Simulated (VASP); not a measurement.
# TcB2 (P6_3/mmc) in VASP: further runs

The runs below take TcB2 through single point, with PBEsol+D4.

Program: VASP 6.6.1. These are calculated values, not measurements. Logs are shortened: lines on timing, memory, paths and dates and some standing lists are left out, and cuts for length are marked.

**1. The cell of the first run**

The structure is hexagonal, space group P6_3/mmc (No. 194). Conventional cell: a = 2.856 Å, b = 2.856 Å, c = 7.375 Å, α = 90.00°, β = 90.00°, γ = 120.00°. Within 2.9 Å of Tc (site symmetry -6m2) lie 8 B at 2.20 to 2.22 Å and 6 Tc at 2.86 Å. Within 2.4 Å of B (site symmetry 3m) lie 3 B at 1.80 Å and 4 Tc at 2.20 to 2.22 Å.

**2. Single point, PBEsol+D4**

INCAR

```
  PREC = Accurate
  ENCUT = 520
  EDIFF = 1E-6
  ISMEAR = -1
  SIGMA = 0.1
  LREAL = F
  LASPH = T
  NELM = 100
  ALGO = Normal
  ISIF = 2
  LWAVE = F
  LCHARG = F
  GGA = PS
  IVDW = 13
  NBANDS = 28
```

KPOINTS

```
regular mesh
0
Gamma
  10 10 4
```

POSCAR

```
TcB2
1.0
    2.8561794096      0.0000000000      0.0000000000
   -1.4280897048      2.4735239265      0.0000000000
    0.0000000000      0.0000000000      7.3747392000
Tc B
2 4
Direct
    0.3333333333      0.6666666667      0.2500000000
    0.6666666667      0.3333333333      0.7500000000
    0.3333333333      0.6666666667      0.9514272667
    0.6666666667      0.3333333333      0.0485727333
    0.6666666667      0.3333333333      0.4514272667
    0.3333333333      0.6666666667      0.5485727333
```

Potentials or basis: VASP PAW PBE potentials, release 64 (Tc_pv, B).

Started as:

```
cat potpaw_PBE.64/Tc_pv/POTCAR potpaw_PBE.64/B/POTCAR > POTCAR
mpirun -np 1 vasp_std > vasp.out
```

OUTCAR:

```text
PREC = Accurate
   ENCUT = 520
   EDIFF = 1E-6
   ISMEAR = -1
   LREAL = F
   LASPH = T
   NELM = 100
   ISIF = 2
   GGA = PS
   IVDW = 13

 ion  position               nearest neighbor table
   1  0.333  0.667  0.250-   3 2.20   6 2.20   4 2.22   5 2.22   4 2.22   5 2.22   5 2.22   4 2.22

   2  0.667  0.333  0.750-   4 2.20   5 2.20   3 2.22   6 2.22   3 2.22   6 2.22   3 2.22   6 2.22

   3  0.333  0.667  0.951-   4 1.80   4 1.80   4 1.80   1 2.20   2 2.22   2 2.22   2 2.22
   4  0.667  0.333  0.049-   3 1.80   3 1.80   3 1.80   2 2.20   1 2.22   1 2.22   1 2.22
   5  0.667  0.333  0.451-   6 1.80   6 1.80   6 1.80   2 2.20   1 2.22   1 2.22   1 2.22
   6  0.333  0.667  0.549-   5 1.80   5 1.80   5 1.80   1 2.20   2 2.22   2 2.22   2 2.22

  LATTYP: Found a hexagonal cell.
 ALAT       =     2.8561794096
 C/A-ratio  =     2.5820293975

  Lattice vectors:

 A1 = (   2.8561794096,   0.0000000000,   0.0000000000)
 A2 = (  -1.4280897048,   2.4735239265,   0.0000000000)
 A3 = (   0.0000000000,   0.0000000000,   7.3747392000)

Analysis of symmetry for initial positions (statically):
=====================================================================
 Subroutine PRICEL returns:
 Original cell was already a primitive cell.

 Routine SETGRP: Setting up the symmetry group for a
 hexagonal supercell.

 Subroutine GETGRP returns: Found 24 space group operations
 (whereof 12 operations were pure point group operations)
 out of a pool of 24 trial point group operations.

The static configuration has the point symmetry D_3d.
 The point group associated with its full space group is D_6h.

Analysis of symmetry for dynamics (positions and initial velocities):
=====================================================================
 Subroutine PRICEL returns:
 Original cell was already a primitive cell.

 Routine SETGRP: Setting up the symmetry group for a
 hexagonal supercell.

 Subroutine GETGRP returns: Found 24 space group operations
 (whereof 12 operations were pure point group operations)
 out of a pool of 24 trial point group operations.

The dynamic configuration has the point symmetry D_3d.
 The point group associated with its full space group is D_6h.

 Subroutine INISYM returns: Found 24 space group operations
 (whereof 12 operations are pure point group operations),
 and found     1 'primitive' translations

----------------------------------------------------------------------------------------

                                     Primitive cell

  volume of cell :      52.1013

  direct lattice vectors                    reciprocal lattice vectors
     2.856179410  0.000000000  0.000000000     0.350118062  0.202140757  0.000000000
    -1.428089705  2.473523926  0.000000000     0.000000000  0.404281515  0.000000000
     0.000000000  0.000000000  7.374739200     0.000000000  0.000000000  0.135598015

  length of vectors
     2.856179410  2.856179410  7.374739200     0.404281515  0.404281515  0.135598015

  position of ions in fractional coordinates (direct lattice)
     0.333333333  0.666666667  0.250000000
     0.666666667  0.333333333  0.750000000
     0.333333333  0.666666667  0.951427267
     0.666666667  0.333333333  0.048572733
     0.666666667  0.333333333  0.451427267
     0.333333333  0.666666667  0.548572733

  ion indices of the primitive-cell ions
   primitive index   ion index
                 1           1
                 2           2
                 3           3
                 4           4
                 5           5
                 6           6

----------------------------------------------------------------------------------------

 KPOINTS: regular mesh

Automatic generation of k-mesh.
 Grid dimensions read from file:
 generate k-points for:   10   10    4

 Generating k-lattice:

  Cartesian coordinates                     Fractional coordinates (reciprocal lattice)
     0.035011806  0.020214076  0.000000000     0.100000000  0.000000000  0.000000000
     0.000000000  0.040428151  0.000000000     0.000000000  0.100000000  0.000000000
     0.000000000  0.000000000  0.033899504     0.000000000  0.000000000  0.250000000

  Length of vectors
     0.040428151  0.040428151  0.033899504

  Shift w.r.t. Gamma in fractional coordinates (k-lattice)
     0.000000000  0.000000000  0.000000000

 Subroutine IBZKPT returns following result:
 ===========================================

 Found     42 irreducible k-points:

 Following reciprocal coordinates:
            Coordinates               Weight
  0.000000  0.000000  0.000000      1.000000
  0.100000 -0.000000  0.000000      6.000000
  0.200000 -0.000000  0.000000      6.000000
  0.300000  0.000000  0.000000      6.000000
  0.400000 -0.000000  0.000000      6.000000
  0.500000 -0.000000  0.000000      3.000000
[... 16 lines left out ...]
  0.300000  0.100000  0.250000     24.000000
  0.400000  0.100000  0.250000     24.000000
 [... further k-points ...]
   k-points           NKPTS =     42   k-points in BZ     NKDIM =     42   number of bands    NBANDS=     28
   number of dos      NEDOS =    301   number of ions     NIONS =      6
   total plane-waves  NPLWV =  32256
   dimension x,y,z NGX =    24 NGY =   24 NGZ =   56
   dimension x,y,z NGXF=    48 NGYF=   48 NGZF=  112
   ions per type =               2   4
   NGX,Y,Z   is equivalent  to a cutoff of  13.97, 13.97, 12.62 a.u.
   NGXF,Y,Z  is equivalent  to a cutoff of  27.94, 27.94, 25.25 a.u.
 SYSTEM =  unknown system
   PREC   = accura    normal or accurate (medium, high low for compatibility)
   ISTART =      0    job   : 0-new  1-cont  2-samecut
   ICHARG =      2    charge: 1-file 2-atom 10-const
   ISPIN  =      1    spin polarized calculation?
   LNONCOLLINEAR =      F non collinear calculations
   LSORBIT =      F    spin-orbit coupling
   LASPH  =      T    aspherical Exc in radial PAW
   ENCUT  =  520.0 eV  38.22 Ry    6.18 a.u.   5.31  5.31 13.71*2*pi/ulx,y,z
   NELM   =    100;   NELMIN=  2; NELMDL= -5     # of ELM steps
   EDIFF  = 0.1E-05   stopping-criterion for ELM
   LREAL  =      F    real-space projection
   EDIFFG = 0.1E-04   stopping-criterion for IOM
   NSW    =      0    number of steps for IOM
   IBRION =     -1    ionic relax: 0-MD 1-quasi-New 2-CG
   NFREE  =      0    steps in history (QN), initial steepest desc. (CG)
   ISIF   =      2    stress and relaxation
   ISYM   =      2    0-nonsym 1-usesym 2-fastsym
   POTIM  = 0.5000    time-step for ionic-motion
   TEBEG  =    0.0;   TEEND  =   0.0 temperature during run
   PSTRESS=    0.0 pullay stress
   NELECT =      38.0000    total number of electrons
   NUPDOWN=      -1.0000    fix difference up-down
   EMIN   =  10.00;   EMAX   =-10.00  energy-range for DOS
   EFERMI =   0.00;   METHOD = LEGACY
   ISMEAR =    -1;   SIGMA  =   0.10  broadening in eV -4-tet -1-fermi 0-gaus
   EFERMI_NEDOS =   21; number of points for ismear=-14 and -15
   IALGO  =     38    algorithm
   IMIX   =      4    mixing-type and parameters
     AMIX     =   0.40;   BMIX     =  1.00
     AMIX_MAG =   1.60;   BMIX_MAG =  1.00
  volume/ion in A,a.u.               =       8.68        58.60
  Fermi-wavevector in a.u.,A,eV,Ry     =   1.473624  2.784745 29.545962  2.171567
  Thomas-Fermi vector in A             =   2.588494
   LORBIT       =      0    0 simple, 1 ext, 2 COOP (PROOUT), +10 PAW based schemes
   GGA     = PS    functional components
   LHFCALC =     F    Hartree Fock is set to
   AEXX    =    0.0000 exact exchange contribution
   IVDW    =    13    specifies the selected vdW correction
   LEPSILON=     F    determine dielectric tensor
   LRPA    =     F    only Hartree local field effects (RPA)
 non-spin polarized calculation
  energy-cutoff  :      520.00
  volume of cell :       52.10
 maximum number of plane-waves:      1431
 NGX is ok and might be reduce to    24
   NGX = 11   NGY = 11   NGZ = 27

 number of electron      38.0000001 magnetization

 Free energy of the ion-electron system (eV)
  ---------------------------------------------------
  ext. energy  EPLUGINS =         0.00000000
  ---------------------------------------------------
  free energy    TOTEN  =       -53.60095976 eV

  energy without entropy =      -53.55186364  energy(sigma->0) =      -53.57641170

 E-fermi :  10.5880     XC(G=0): -13.4345

 val. band max:       10.5369965591   @ k =   0.3000   0.1000   0.2500
 cond. band min:      10.5953163028   @ k =   0.0000   0.0000   0.0000
 fundamental gap:      0.0583197437
 Fermi energy:        10.5879611298

 k-point     1 :       0.0000    0.0000    0.0000
  band No.  band energies     occupation
      1     -28.5530      2.00000
      2     -28.5163      2.00000
      3     -27.9784      2.00000
      4     -27.9784      2.00000
      5     -27.9761      2.00000
      6     -27.9761      2.00000
[... 20 lines left out ...]
     27      17.8518      0.00000
     28      17.8518      0.00000

 k-point     2 :       0.1000   -0.0000    0.0000
  band No.  band energies     occupation
      1     -28.5413      2.00000
      2     -28.5062      2.00000
      3     -28.0448      2.00000
      4     -28.0426      2.00000
      5     -27.9938      2.00000
      6     -27.9913      2.00000
[... 20 lines left out ...]
     27      17.8036      0.00000
     28      18.4924      0.00000

 k-point     3 :       0.2000   -0.0000    0.0000
  band No.  band energies     occupation
      1     -28.5102      2.00000
      2     -28.4801      2.00000
      3     -28.2163      2.00000
      4     -28.2141      2.00000
      5     -28.0340      2.00000
      6     -28.0309      2.00000
[... 616 lines left out ...]
      3     -28.4458      2.00000
      4     -28.4331      2.00000
      5     -28.1390      2.00000
      6     -28.1364      2.00000
[... 20 lines left out ...]
     27      19.3239      0.00000
     28      20.0597      0.00000

 k-point    24 :       0.4000    0.1000    0.2500
  band No.  band energies     occupation
      1     -28.6148      2.00000
      2     -28.6123      2.00000
      3     -28.4233      2.00000
      4     -28.4157      2.00000
      5     -28.1739      2.00000
      6     -28.1709      2.00000
[... 20 lines left out ...]
     27      19.1545      0.00000
     28      19.9530      0.00000

 [... further k-points ...]

------------------------ aborting loop because EDIFF is reached ----------------------------------------

  DFT-D4 for vdW energy calculation

  Edisp (eV):   -1.48276

  FORCE on cell =-STRESS in cart. coord.  units (eV):
  Direction    XX          YY          ZZ          XY          YZ          ZX
  --------------------------------------------------------------------------------------
  -------------------------------------------------------------------------------------
  Total       0.59154     0.59154     0.53007    -0.00000     0.00000     0.00000
  in kB      18.19055    18.19055    16.30039    -0.00000     0.00000     0.00000
  external pressure =       17.56 kB  Pullay stress =        0.00 kB

 VOLUME and BASIS-vectors are now :
 -----------------------------------------------------------------------------
  energy-cutoff  :      520.00
  volume of cell :       52.10
      direct lattice vectors                 reciprocal lattice vectors
     2.856179410  0.000000000  0.000000000     0.350118062  0.202140757  0.000000000
    -1.428089705  2.473523926  0.000000000     0.000000000  0.404281515  0.000000000
     0.000000000  0.000000000  7.374739200     0.000000000  0.000000000  0.135598015

 POSITION                                       TOTAL-FORCE (eV/Angst)
 -----------------------------------------------------------------------------------
     -0.00000      1.64902      1.84368         0.000000      0.000000      0.000000
      1.42809      0.82451      5.53105         0.000000      0.000000      0.000000
     -0.00000      1.64902      7.01653         0.000000     -0.000000     -0.008309
      1.42809      0.82451      0.35821        -0.000000     -0.000000      0.008309
      1.42809      0.82451      3.32916        -0.000000      0.000000     -0.008309
     -0.00000      1.64902      4.04558        -0.000000     -0.000000      0.008309
 -----------------------------------------------------------------------------------
    total drift:                               -0.000000      0.000000     -0.000000

  FREE ENERGIE OF THE ION-ELECTRON SYSTEM (eV)
  ---------------------------------------------------
  free  energy   TOTEN  =       -55.0837170420 eV

  energy  without entropy=      -55.0346209192  energy(sigma->0) =      -55.05916898
```

It took 40 s on 1 thread of Intel Xeon Platinum 8488C (Sapphire Rapids), shared host; peak memory 0.2 GiB.

Results:

* Free energy: -55.0837 eV
* Pressure: 1.8 GPa
* Largest force: 0.008 eV/Å
* Band gap on the k mesh: zero (band 19 reaches 12.30 eV, above the bottom of band 20 at 9.55 eV)
* Dispersion energy per atom: -0.247 eV

Forces in eV/Å, atoms in the order of the input:
```
Tc   0.000  0.000  0.000
Tc   0.000  0.000  0.000
B    0.000  0.000 -0.008
B    0.000  0.000  0.008
B    0.000  0.000 -0.008
B    0.000  0.000  0.008
```

Caveat: the PAW data sets were made with another functional, which shifts forces and pressure a little; pairwise dispersion overbinds metals, which lowers pressure and volume.

(Continued in part 2 of 2.)
